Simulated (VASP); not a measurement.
# LiH: convergence, self-consistent run

LiH, I4mm (no. 107), 2 atoms in the cell. PBE; PAW potentials Li_sv, H (PBE set). VASP 6.6.1. The cell is changed on purpose: last atom moved by 0.04 Å along z, cell strained by +1.0% along z.

Wanted: energy within 0.5 meV/atom.

What the run is for: energy; Accuracy asked: tight.

Caution: the series after EDIFF ran at its loose choice, so their scatter is partly unfinished convergence.

POSCAR:
```
LiH
1.0
    0.0000000000      2.0367500000      2.0571175000
    2.0367500000      0.0000000000      2.0571175000
    2.0367500000      2.0367500000      0.0000000000
Li H
1 1
Direct
    0.0000000000      0.0000000000      0.0000000000
    0.5098195700      0.5098195700      0.4901804300
```

The series start from Plane-wave cutoff (eV): 650; k-point mesh: 9 × 9 × 9; Precision mode (PREC): Accurate; Electronic threshold (eV): 1e-6; Bands in all (NBANDS): 12; Aspherical gradient terms in the spheres (LASPH): yes; Electronic algorithm: ALGO=Normal; Delay and inner steps: defaults; Placing of the Fermi level (EFERMI): EFERMI=MIDGAP. Each series keeps the choices made before it, and each single choice may use up half of a tolerance.

## Plane-wave cutoff (eV)

| Plane-wave cutoff (eV) | Energy less reference (meV/atom) | SCF iterations | Time (s) |
|---|---|---|---|
| 400 | -15.87 | 12 | 6.0 |
| 500 | -0.26 | 11 | 7.0 |
| 580 | -0.30 | 11 | 7.6 |
| 650 | -0.13 | 13 | 7.0 |
| 750 | 0.00 | 11 | 12 |
| 880 | 0.02 | 11 | 17 |
| 1050 (reference) | 0.00 | 10 | 15 |

Chosen: 650, the loosest value from which every tighter one stays within half of the tolerance.

## k-point mesh

| k-point mesh | Energy less reference (meV/atom) | SCF iterations | Time (s) |
|---|---|---|---|
| 3 × 3 × 3 | -16.83 | 11 | 2.3 |
| 4 × 4 × 4 | 6.17 | 11 | 2.9 |
| 5 × 5 × 5 | -0.17 | 13 | 3.1 |
| 6 × 6 × 6 | 0.41 | 13 | 4.0 |
| 8 × 8 × 8 | 0.04 | 13 | 6.4 |
| 9 × 9 × 9 | 0.00 | 13 | 7.0 |
| 12 × 12 × 12 | 0.00 | 13 | 15 |
| 15 × 15 × 15 | 0.00 | 13 | 26 |
| 18 × 18 × 18 (reference) | 0.00 | 13 | 42 |

Chosen: 8 × 8 × 8.

## Precision mode (PREC)

| Precision mode (PREC) | Energy less reference (meV/atom) | SCF iterations | Time (s) |
|---|---|---|---|
| SingleN | 1.97 | 13 | 4.4 |
| Normal | -0.01 | 13 | 4.8 |
| Accurate (reference) | 0.00 | 13 | 6.4 |

Chosen: Normal.

## Electronic threshold (eV)

| Electronic threshold (eV) | Energy less reference (meV/atom) | SCF iterations | Time (s) |
|---|---|---|---|
| 0.001 | 0.00 | 9 | 4.4 |
| 0.0001 | 0.00 | 9 | 5.7 |
| 1e-5 | 0.00 | 10 | 5.0 |
| 1e-6 | 0.00 | 13 | 4.8 |
| 1e-7 | 0.00 | 14 | 5.3 |
| 1e-8 (reference) | 0.00 | 16 | 5.3 |

Chosen: 0.001.

## Bands in all (NBANDS)

| Bands in all (NBANDS) | Energy less reference (meV/atom) | SCF iterations | Time (s) |
|---|---|---|---|
| 3 | 0.02 | 9 | 1.7 |
| 4 | 0.02 | 9 | 1.7 |
| 6 | 0.00 | 9 | 2.3 |
| 8 | 0.00 | 9 | 3.3 |
| 12 | 0.00 | 9 | 4.4 |
| 22 (reference) | 0.00 | 9 | 7.1 |

Chosen: 3.

## Aspherical gradient terms in the spheres (LASPH)

| Aspherical gradient terms in the spheres (LASPH) | Energy less reference (meV/atom) | SCF iterations | Time (s) |
|---|---|---|---|
| yes | 0.00 | 9 | 1.7 |
| no | 0.00 | 9 | 1.6 |

Chosen: yes; no other choice that stays within half of the tolerance saves 30 % of the time.

## Electronic algorithm

| Electronic algorithm | Energy less reference (meV/atom) | SCF iterations | Time (s) |
|---|---|---|---|
| ALGO=Normal | 0.00 | 9 | 1.7 |
| ALGO=Fast | 0.40 | 9 | 1.6 |
| ALGO=VeryFast (reports convergence, but ends in another state) | 252.32 | 19 | 3.4 |
| ALGO=All ISEARCH=1 | 0.19 | 11 | 2.8 |
| ALGO=All ISEARCH=0 | 0.19 | 11 | 2.8 |
| ALGO=Damped TIME=0.4 | 1.24 | 14 | 2.4 |
| ALGO=Damped TIME=0.1 | 2.45 | 22 | 3.9 |

Chosen: ALGO=Normal.

All of these runs have EDIFF = 0.001, as chosen above, so part of the differences may be unfinished self-consistency.

## Delay and inner steps

| Delay and inner steps | Energy less reference (meV/atom) | SCF iterations | Time (s) |
|---|---|---|---|
| defaults | 0.00 | 9 | 1.7 |
| NELMDL=-2 | -0.05 | 6 | 1.9 |
| NELMDL=-8 | 0.00 | 12 | 1.7 |
| NELMDL=-12 | 0.00 | 16 | 2.4 |
| NRMM=2 | 0.03 | 9 | 1.5 |
| NRMM=6 | 0.00 | 9 | 1.7 |
| WEIMIN=0.001 | 0.00 | 9 | 2.1 |

Chosen: defaults.

## Placing of the Fermi level (EFERMI)

| Placing of the Fermi level (EFERMI) | Energy less reference (meV/atom) | SCF iterations | Time (s) |
|---|---|---|---|
| EFERMI=MIDGAP | 0.00 | 9 | 1.7 |
| EFERMI=LEGACY | 0.00 | 9 | 1.8 |

Chosen: EFERMI=MIDGAP.

## All choices together

| Input | Energy less reference (meV/atom) | Time (s) |
|---|---|---|
| the program's defaults (naive) | 0.16 | 1.0 |
| chosen settings | -0.08 | 1.7 |
| reference settings throughout | 0.00 | 242 |

The tolerance is met.

## The input

INCAR:
```
GGA = PE
ISMEAR = 0
SIGMA = 0.03
LWAVE = False
LCHARG = False
ISIF = 2
PREC = Normal
LASPH = True
LREAL = False
ALGO = Normal
EDIFF = 0.001
NELM = 120
GGA_COMPAT = False
ENCUT = 650
EFERMI = MIDGAP
NBANDS = 3
```

KPOINTS:
```
Automatic mesh
0
Gamma
  8 8 8
  0 0 0
```

Commands:
```
cat potpaw_PBE.64/Li_sv/POTCAR potpaw_PBE.64/H/POTCAR > POTCAR
mpirun -np 1 vasp_std > vasp.out
```

The naive input happens to agree within the tolerance here, in 1.0 s.

The chosen input took VASP 6.6.1 1.7 s on 1 core (Intel Xeon 6975P-C (Granite Rapids)), a shared host.

## An input that fails: tetrahedra on too few k points

VASP's message: IBZKPT: tetrahedron method fails for NKPT<4. NKPT = 1.

k mesh: 9 × 9 × 9 becomes 1 × 1 × 1.

Changes against the starting input:
```
- ISMEAR = 0
- NELM = 120
+ ISMEAR = -5
+ NELM = 53
```
